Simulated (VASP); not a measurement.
TlF, 8 atoms in the cell. Symmetry: Pbcm, No. 57, orthorhombic system. Conventional cell: a = 6.096 Å, b = 5.489 Å, c = 5.183 Å, α = 90.00°, β = 90.00°, γ = 90.00°. Tl (site symmetry m) is surrounded by 4 F at 2.43 to 2.71 Å. F (site symmetry m) is surrounded by 4 Tl at 2.43 to 2.71 Å. 

```yaml
Program: VASP 6.6.1
Task: single point
Functional: PBE
Dispersion: D3(BJ)
Potentials_or_basis: VASP PAW PBE potentials, release 64 (Tl_d, F)
Cutoff: 520 eV
k_mesh: 4 × 4 × 4
Occupations: gaussian, width 0.1 eV
Spin: no spin polarisation
Dipole_correction: no
Further_INCAR_settings: ALGO = Fast; EDIFF = 1e-06; NBANDS = 50
```

Potentials or basis: VASP PAW PBE potentials, release 64 (Tl_d, F).

Command:

```sh
$ cat potpaw_PBE.64/Tl_d/POTCAR potpaw_PBE.64/F/POTCAR > POTCAR
$ mpirun -np 1 vasp_std > vasp.out
```

Hardware: 1 thread of Intel(R) Xeon(R) Platinum 8375C CPU @ 2.90GHz (Ice Lake) (shared host).

Q: Estimate the wall time of this run.

A: It took 2.8 min on 1 thread of Intel(R) Xeon(R) Platinum 8375C CPU @ 2.90GHz (Ice Lake), with other jobs on the host, peak memory 0.37 GiB. Counts: scf iterations 15, k points 27.
